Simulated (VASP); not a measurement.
# Moments of LaCrGe3 at several levels of theory, part 2 of 2

Aim: the magnetic moments of LaCrGe3 at several levels of theory. The starting structure is a measured crystal structure from the Crystallography Open Database. The reference starts from ferromagnetic moments.

VASP 6.6.1.

Results so far: PBEsol 1.58 μB on Cr; LDA 1.39 μB on Cr.

## Step 4: Run with PBE

Level of this step: PBE, spin-polarised from a ferromagnetic start; plane waves and PAW (La, Ge_d, Cr_pv) (VASP).

PBE, the usual starting point, adds the gradient of the density.

Input file INCAR:

```
SYSTEM = LaCrGe3
PREC = Accurate
ENCUT = 400
EDIFF = 1E-06
NELM = 150
ISMEAR = 1
SIGMA = 0.15
LREAL = .FALSE.
ALGO = Normal
GGA = PE
NBANDS = 85
ISPIN = 2
MAGMOM = 0 0 0 0 0 0 0 0 3 3
LMAXMIX = 6
AMIX = 0.2
BMIX = 1E-04
AMIX_MAG = 0.8
BMIX_MAG = 1E-04
LORBIT = 11
LWAVE = .FALSE.
LCHARG = .FALSE.
KPAR = 8
```

Input file POSCAR:

```
LaCrGe3
1.0
    6.2004000000      0.0000000000      0.0000000000
   -3.1002000000      5.3697039136      0.0000000000
    0.0000000000      0.0000000000      5.7660000000
La Ge Cr
2 6 2
Direct
    0.6666666667      0.3333333333      0.2500000000
    0.3333333333      0.6666666667      0.7500000000
    0.3866999999      0.1933499999      0.7500000000
    0.1933499999      0.8066500001      0.2500000000
    0.8066500001      0.6133000001      0.7500000000
    0.6133000001      0.8066500001      0.2500000000
    0.8066500001      0.1933499999      0.7500000000
    0.1933499999      0.3866999999      0.2500000000
    0.0000000000      0.0000000000      0.5000000000
    0.0000000000      0.0000000000      0.0000000000
```

Input file KPOINTS:

```
Automatic mesh
0
Gamma
6 6 6
0 0 0
```

The projector-augmented-wave data sets are La, Ge_d and Cr_pv (PBE family, release 64).

Started as:

```
> mpirun -np 8 vasp_std
```

Log:

```text
[banner, memory and clock lines left out]
running    8 mpi-ranks, on    1 nodes
[...]
[... a notice as in an earlier step ...]

 LDA part: xc-table for (Slater+PW92), standard interpolation
 POSCAR, INCAR and KPOINTS ok, starting setup
[...]
entering main loop
       N       E                     dE             d eps       ncg     rms          rms(c)
DAV:   1     0.160453724821E+04    0.16045E+04   -0.44054E+04 11015   0.320E+03
DAV:   2     0.388544264024E+03   -0.12160E+04   -0.11227E+04  9544   0.868E+02
DAV:   3     0.241508343469E+01   -0.38613E+03   -0.35925E+03  9645   0.279E+02
DAV:   4    -0.601788741952E+02   -0.62594E+02   -0.58530E+02 13194   0.107E+02
[...]
DAV:  16    -0.604192139331E+02   -0.21834E-04   -0.18001E-04 13848   0.635E-02    0.272E-02
DAV:  17    -0.604192122413E+02    0.16918E-05   -0.46064E-05 14912   0.359E-02    0.131E-02
DAV:  18    -0.604192127382E+02   -0.49684E-06   -0.49253E-06 11184   0.130E-02
   1 F= -.60419213E+02 E0= -.60417634E+02  d E =-.473631E-02  mag=     2.6918
```

Run time: 2.6 min. Hardware: 8 MPI ranks of AMD EPYC 7R43, shared host; peak memory 4.7 GiB; 20 min of CPU time.

From OUTCAR (step 4):

```text
  Total       -0.2351282     -0.2351282     -0.4978657      0.0000000      0.0000000      0.0000000
  in kB       -1.9623235     -1.9623235     -4.1550674      0.0000000      0.0000000      0.0000000
  external PRESSURE =      -2.6932382 kB  Pullay stress =       0.0000000 kB

 POSITION                                       TOTAL-FORCE (eV/Angst)
 -----------------------------------------------------------------------------------
      3.10020      1.78990      1.44150        -0.000000     -0.000000      0.000000
     -0.00000      3.57980      4.32450        -0.000000     -0.000000     -0.000000
      1.79827      1.03823      4.32450        -0.269718     -0.155722      0.000000
     -1.30193      4.33147      1.44150        -0.269718      0.155722     -0.000000
      3.10020      3.29324      4.32450        -0.000000      0.311444     -0.000000
      1.30193      4.33147      1.44150         0.269718      0.155722     -0.000000
      4.40213      1.03823      4.32450         0.269718     -0.155722      0.000000
     -0.00000      2.07646      1.44150         0.000000     -0.311444      0.000000
      0.00000      0.00000      2.88300        -0.000000     -0.000000      0.000000
      0.00000      0.00000      0.00000        -0.000000     -0.000000      0.000000
 -----------------------------------------------------------------------------------
    total drift:                               -0.000000      0.000000      0.000000

  FREE ENERGIE OF THE ION-ELECTRON SYSTEM (eV)
  ---------------------------------------------------
  free  energy   TOTEN  =       -60.4192127382 eV

  energy  without entropy=      -60.4144764267  energy(sigma->0) =      -60.41763397

 magnetization (x)
# of ion       s       p       d       f       tot
--------------------------------------------------
    1       -0.002  -0.004  -0.043  -0.019  -0.069
    2       -0.002  -0.004  -0.043  -0.019  -0.069
    3       -0.010  -0.041   0.004   0.000  -0.048
    4       -0.010  -0.041   0.004   0.000  -0.048
    5       -0.010  -0.041   0.004   0.000  -0.048
    6       -0.010  -0.041   0.004   0.000  -0.048
    7       -0.010  -0.041   0.004   0.000  -0.048
    8       -0.010  -0.041   0.004   0.000  -0.048
    9        0.012   0.016   1.591   0.000   1.620
   10        0.012   0.016   1.591   0.000   1.620
--------------------------------------------------
tot         -0.042  -0.222   3.117  -0.038   2.815

[... 2 parts as in an earlier step ...]

[... 1 further part left out ...]
[key lines of the parts left out:]
E-fermi :   8.6716
```

PBE: the moments inside the Cr spheres have a mean size of 1.62 μB, and the cell carries 2.69 μB, with no gap.

## Step 5: Run with r2SCAN

r2SCAN adds the kinetic-energy density, costs more than a GGA and is run with LASPH.

Edit INCAR of step 4 so:

```diff
@@ -9,3 +9,4 @@
 ALGO = Normal
-GGA = PE
+METAGGA = R2SCAN
+LASPH = .TRUE.
 NBANDS = 85
```

POSCAR is that of step 4.

KPOINTS is that of step 4.

Started as:

```
> mpirun -np 8 vasp_std
```

Log:

```text
[banner, memory and clock lines left out]
running    8 mpi-ranks, on    1 nodes
[...]
[... a notice as in an earlier step ...]

 [... a notice as in an earlier step ...]

 LDA part: xc-table for (None), standard interpolation
 POSCAR, INCAR and KPOINTS ok, starting setup
[...]
entering main loop
       N       E                     dE             d eps       ncg     rms          rms(c)
DAV:   1     0.152847102350E+04    0.15285E+04   -0.45152E+04 11002   0.329E+03
DAV:   2     0.269282481467E+03   -0.12592E+04   -0.11590E+04  9560   0.894E+02
DAV:   3    -0.130189688219E+03   -0.39947E+03   -0.37067E+03  9656   0.286E+02
DAV:   4    -0.195503509486E+03   -0.65314E+02   -0.61495E+02 13391   0.110E+02
[...]
DAV:  20    -0.177666819927E+03    0.16294E-04   -0.12401E-05 13592   0.140E-02    0.862E-03
DAV:  21    -0.177666823364E+03   -0.34365E-05   -0.10901E-06  8734   0.786E-03    0.405E-03
DAV:  22    -0.177666823634E+03   -0.27050E-06   -0.84015E-07  8438   0.623E-03
   1 F= -.17766682E+03 E0= -.17766577E+03  d E =-.314907E-02  mag=     3.7360
```

Wall time 10 min (8 MPI ranks); peak memory 4.9 GiB.

From OUTCAR (step 5):

```text
  Total       -0.6012576     -0.6012576      2.4502697      0.0000000     -0.0000000      0.0000000
  in kB       -5.0179515     -5.0179515     20.4493635      0.0000000     -0.0000000      0.0000000
  external PRESSURE =       3.4711535 kB  Pullay stress =       0.0000000 kB

 POSITION                                       TOTAL-FORCE (eV/Angst)
 -----------------------------------------------------------------------------------
      3.10020      1.78990      1.44150        -0.000000     -0.000000      0.000000
     -0.00000      3.57980      4.32450        -0.000000     -0.000000      0.000000
      1.79827      1.03823      4.32450         0.111041      0.064110     -0.000000
     -1.30193      4.33147      1.44150         0.111041     -0.064110      0.000000
      3.10020      3.29324      4.32450        -0.000000     -0.128220      0.000000
      1.30193      4.33147      1.44150        -0.111041     -0.064110      0.000000
      4.40213      1.03823      4.32450        -0.111041      0.064110     -0.000000
     -0.00000      2.07646      1.44150         0.000000      0.128220     -0.000000
      0.00000      0.00000      2.88300        -0.000000     -0.000000      0.000000
      0.00000      0.00000      0.00000        -0.000000     -0.000000      0.000000
 -----------------------------------------------------------------------------------
    total drift:                               -0.000000      0.000000      0.000000

  FREE ENERGIE OF THE ION-ELECTRON SYSTEM (eV)
  ---------------------------------------------------
  free  energy   TOTEN  =      -177.6668236341 eV

  energy  without entropy=     -177.6636745627  energy(sigma->0) =     -177.66577394

 magnetization (x)
# of ion       s       p       d       f       tot
--------------------------------------------------
    1       -0.003  -0.007  -0.058  -0.028  -0.096
    2       -0.003  -0.007  -0.058  -0.028  -0.096
    3       -0.016  -0.079   0.007   0.000  -0.089
    4       -0.016  -0.079   0.007   0.000  -0.089
    5       -0.016  -0.079   0.007   0.000  -0.089
    6       -0.016  -0.079   0.007   0.000  -0.089
    7       -0.016  -0.079   0.007   0.000  -0.089
    8       -0.016  -0.079   0.007   0.000  -0.089
    9        0.027   0.030   2.314   0.000   2.371
   10        0.027   0.030   2.314   0.000   2.371
--------------------------------------------------
tot         -0.050  -0.431   4.552  -0.055   4.016

[... 2 parts as in an earlier step ...]

[... 1 further part left out ...]
[key lines of the parts left out:]
E-fermi :   8.7871
```

r2SCAN: the moments inside the Cr spheres have a mean size of 2.37 μB, and the cell carries 3.74 μB, with no gap.

## Step 6: Run with PBEsol + spin-orbit coupling

Spin-orbit coupling is switched on in this step. This run uses a 6×6×4 mesh.

Edit INCAR of step 5 so:

```diff
@@ -9,7 +9,11 @@
 ALGO = Normal
-METAGGA = R2SCAN
+GGA = PS
+LNONCOLLINEAR = .TRUE.
+MAGMOM = 0 0 0 0 0 0 0 0 0 0 0 0 0 0 0 0 0 0 0 0 0 0 0 0 0 0 3 0 0 3
+NBANDS = 160
+GGA_COMPAT = .FALSE.
 LASPH = .TRUE.
-NBANDS = 85
-ISPIN = 2
-MAGMOM = 0 0 0 0 0 0 0 0 3 3
+LSORBIT = .TRUE.
+LORBMOM = .TRUE.
+ISYM = -1
 LMAXMIX = 6
```

POSCAR is that of step 5.

Input file KPOINTS:

```
Automatic mesh
0
Gamma
6 6 4
0 0 0
```

Started as:

```
> mpirun -np 8 vasp_ncl
```

Log:

```text
[banner, memory and clock lines left out]
running    8 mpi-ranks, on    1 nodes
[...]
[... a notice as in an earlier step ...]

 [... a notice as in an earlier step ...]

 LDA part: xc-table for (Slater+PW92), standard interpolation
 POSCAR, INCAR and KPOINTS ok, starting setup
[...]
entering main loop
       N       E                     dE             d eps       ncg     rms          rms(c)
DAV:   1     0.194815243382E+04    0.19482E+04   -0.40221E+04 49392   0.341E+03
DAV:   2     0.566403367295E+03   -0.13817E+04   -0.13130E+04 46128   0.100E+03
DAV:   3     0.603625736999E+02   -0.50604E+03   -0.47000E+03 48256   0.333E+02
DAV:   4    -0.588529727858E+02   -0.11922E+03   -0.11152E+03 58600   0.152E+02
[...]
DAV:  31    -0.664342682906E+02    0.13679E-08   -0.44372E-05 38288   0.202E-02    0.248E-03
DAV:  32    -0.664342674792E+02    0.81147E-06   -0.32325E-05 37784   0.171E-02    0.184E-03
DAV:  33    -0.664342669266E+02    0.55256E-06   -0.16425E-05 37128   0.134E-02    0.135E-03
 hard stop encountered!  aborting job ...
|                                                                             |
|           W    W    AA    RRRRR   N    N  II  N    N   GGGG   !!!           |
|           W    W   A  A   R    R  NN   N  II  NN   N  G    G  !!!           |
|           W    W  A    A  R    R  N N  N  II  N N  N  G       !!!           |
|           W WW W  AAAAAA  RRRRR   N  N N  II  N  N N  G  GGG   !            |
|           WW  WW  A    A  R   R   N   NN  II  N   NN  G    G                |
|           W    W  A    A  R    R  N    N  II  N    N   GGGG   !!!           |
|                                                                             |
|     The electronic self-consistency was not achieved in the given           |
|     number of steps (NELM). The forces and other quantities evaluated       |
|     might not be reliable so examine the results carefully. If you find     |
|     spurious results, we suggest increasing NELM, if you were close to      |
|     convergence or switching to a different ALGO or adjusting the           |
|     density mixing parameters otherwise.                                    |
|                                                                             |

 soft stop encountered!  aborting job ...
```

It took 51 min on 8 MPI ranks.

The run was stopped at its time limit.

## Step 7: Run with PBEsol from an antiferromagnetic start

Input file INCAR:

```
SYSTEM = LaCrGe3
PREC = Accurate
ENCUT = 400
EDIFF = 1E-06
NELM = 150
ISMEAR = 1
SIGMA = 0.15
LREAL = .FALSE.
ALGO = Normal
GGA = PS
NBANDS = 85
ISPIN = 2
MAGMOM = 0 0 0 0 0 0 0 0 3 -3
LMAXMIX = 6
AMIX = 0.2
BMIX = 1E-04
AMIX_MAG = 0.8
BMIX_MAG = 1E-04
LORBIT = 11
LWAVE = .FALSE.
LCHARG = .FALSE.
KPAR = 8
```

POSCAR is that of step 6.

Input file KPOINTS:

```
Automatic mesh
0
Gamma
6 6 6
0 0 0
```

Started as:

```
> mpirun -np 8 vasp_std
```

Log:

```text
[... set-up lines as in an earlier step ...]
 entering main loop
       N       E                     dE             d eps       ncg     rms          rms(c)
DAV:   1     0.160044219138E+04    0.16004E+04   -0.43664E+04 11015   0.319E+03
DAV:   2     0.384744184820E+03   -0.12157E+04   -0.11210E+04  9536   0.871E+02
DAV:   3    -0.350227670979E+01   -0.38825E+03   -0.36167E+03  9608   0.280E+02
DAV:   4    -0.666477373525E+02   -0.63145E+02   -0.59260E+02 13286   0.108E+02
[...]
DAV:  20    -0.655724148586E+02   -0.44492E-05   -0.21350E-05 14088   0.195E-02    0.108E-02
DAV:  21    -0.655724181215E+02   -0.32629E-05   -0.14033E-05 13240   0.138E-02    0.842E-03
DAV:  22    -0.655724183648E+02   -0.24332E-06   -0.30568E-06 10544   0.830E-03
   1 F= -.65572418E+02 E0= -.65570582E+02  d E =-.550917E-02  mag=    -0.0000
```

The job ended after 3.2 min (8 MPI ranks; peak memory 4.7 GiB).

From OUTCAR (step 7):

```text
  Total       -4.9624815     -4.9624815     -4.9351973      0.0000000      0.0000000      0.0000000
  in kB      -41.4156798    -41.4156798    -41.1879725      0.0000000      0.0000000      0.0000000
  external PRESSURE =     -41.3397774 kB  Pullay stress =       0.0000000 kB

 POSITION                                       TOTAL-FORCE (eV/Angst)
 -----------------------------------------------------------------------------------
      3.10020      1.78990      1.44150        -0.000000      0.000000     -0.000000
     -0.00000      3.57980      4.32450        -0.000000      0.000000      0.000000
      1.79827      1.03823      4.32450        -0.254348     -0.146848      0.000000
     -1.30193      4.33147      1.44150        -0.254348      0.146848     -0.000000
      3.10020      3.29324      4.32450        -0.000000      0.293696     -0.000000
      1.30193      4.33147      1.44150         0.254348      0.146848     -0.000000
      4.40213      1.03823      4.32450         0.254348     -0.146848      0.000000
     -0.00000      2.07646      1.44150        -0.000000     -0.293696      0.000000
      0.00000      0.00000      2.88300        -0.000000      0.000000     -0.000000
      0.00000      0.00000      0.00000        -0.000000      0.000000     -0.000000
 -----------------------------------------------------------------------------------
    total drift:                               -0.000000      0.000000      0.000000

  FREE ENERGIE OF THE ION-ELECTRON SYSTEM (eV)
  ---------------------------------------------------
  free  energy   TOTEN  =       -65.5724183648 eV

  energy  without entropy=      -65.5669091978  energy(sigma->0) =      -65.57058198

 magnetization (x)
# of ion       s       p       d       f       tot
--------------------------------------------------
    1        0.000   0.000   0.000   0.000   0.000
    2        0.000   0.000   0.000   0.000   0.000
    3        0.000   0.000   0.000   0.000   0.000
    4        0.000   0.000   0.000   0.000   0.000
    5        0.000   0.000   0.000   0.000   0.000
    6        0.000   0.000   0.000   0.000   0.000
    7        0.000   0.000   0.000   0.000   0.000
    8        0.000   0.000   0.000   0.000   0.000
    9        0.014   0.021   1.665   0.000   1.701
   10       -0.014  -0.021  -1.665   0.000  -1.701
--------------------------------------------------
tot          0.000   0.000  -0.000   0.000  -0.000

[... 2 parts as in an earlier step ...]

[... 1 further part left out ...]
[key lines of the parts left out:]
E-fermi :   8.4964
```

PBEsol from an antiferromagnetic start: the moments inside the Cr spheres have a mean size of 1.70 μB, and the cell carries 0.00 μB, with no gap. Against the ferromagnetic start the energy is +16.4 meV an atom.

## Step 8: All runs side by side

```tsv
run	ended	mean size of the moment on Cr (μB)	cell (μB)	gap on the mesh (eV)	core minutes
PBEsol	converged	1.58	2.66	none	22.5
LDA	converged	1.39	2.5	none	19.9
PBE	converged	1.62	2.69	none	20.7
r2SCAN	converged	2.37	3.74	none	80.1
PBEsol + spin-orbit coupling	cut off by time	-	-	-	408.0
PBEsol from an antiferromagnetic start	converged	1.7	0.0	none	25.9
```

Core minutes are wall time times ranks of the run shown, on a shared host.

## Step 9: Results

```
mean size of the moment on Cr, PBEsol                                 : 1.58 μB
mean size of the moment on Cr, LDA                                    : 1.39 μB
mean size of the moment on Cr, PBE                                    : 1.62 μB
mean size of the moment on Cr, r2SCAN                                 : 2.37 μB
mean size of the moment on Cr, PBEsol from an antiferromagnetic start : 1.70 μB
```

What this shows: From the same magnetic start, the Cr moment of LaCrGe3 lies between 1.39 μB (LDA) and 2.37 μB (r2SCAN). With PBEsol the ferromagnetic start ends lower, by 16.4 meV an atom. LASPH is on in some of these runs and off in others, which adds a little to the differences. Orbital moments aren't included. Moments are counted inside the PAW spheres, so the part between the atoms is missing from them. The magnetic order was set by hand and not searched for; longer or canted orders weren't tried. The orders are compared on one fixed geometry, and relaxing each could change the distance or its sign. No result to use came from PBEsol + spin-orbit coupling. Further runs on this material are not shown.

[Lines on the potential files, build, host, timing and source positions are cut from VASP's logs without a mark.]

[Logs are printed without paths, hosts, clocks, repeated set-up lines and the standing remarks that a program may print on its own settings, such as how far it seeks lower states.]

[Hosts, paths, dates, database ids (printed as entryN), source tags and the programs' standing remarks are cut or masked in the printed files.]
